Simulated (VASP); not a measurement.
Here is a VASP 6.6.1 calculation.

File INCAR:

```
ALGO = Fast
EDIFF = 1E-6
ENCUT = 520
GGA = PS
ISIF = 2
ISMEAR = 0
LASPH = T
LCHARG = F
LREAL = F
LWAVE = F
NBANDS = 18
NELM = 60
PREC = Accurate
SIGMA = 0.15
```

Contents of KPOINTS:

```
k-points
0
Gamma
  18 18 10
```

Contents of POSCAR:

```
TaTi
1.0
    1.6328756750     -1.9528687525      0.0000000000
    1.6328756750      1.9528687525      0.0000000000
    0.0000000000      0.0000000000      4.6841286900
Ti Ta
1 1
Direct
    0.5000000000      0.5000000000      0.5000000000
    0.0000000000      0.0000000000      0.0000000000
```

Potentials or basis: VASP PAW PBE potentials, release 64 (Ti_sv, Ta_pv).

The run is started by

```sh
$ cat potpaw_PBE.64/Ti_sv/POTCAR potpaw_PBE.64/Ta_pv/POTCAR > POTCAR
$ mpirun -np 1 vasp_std > vasp.out
```

Q: Estimate the pressure.

A: 28.5 GPa.

Q: Predict the band gap on the k mesh.

A: None (metal or under the smearing width).

Stress tensor (GPa, compression positive):
```
29.52  0.00  0.00
 0.00 39.15  0.00
 0.00  0.00 16.83
```

Caveat: so large a pressure means that the cell lies far from this level's equilibrium, or that cutoff or potentials fall short; the potentials were made for another functional, which shifts forces and pressure. Spin-orbit coupling is left out, which matters for the levels of Ta.

The PBEsol single point behind this (2 atoms in its input) took 5 min on one MPI rank of Intel Xeon Platinum 8488C (Sapphire Rapids). The host was shared with other jobs.
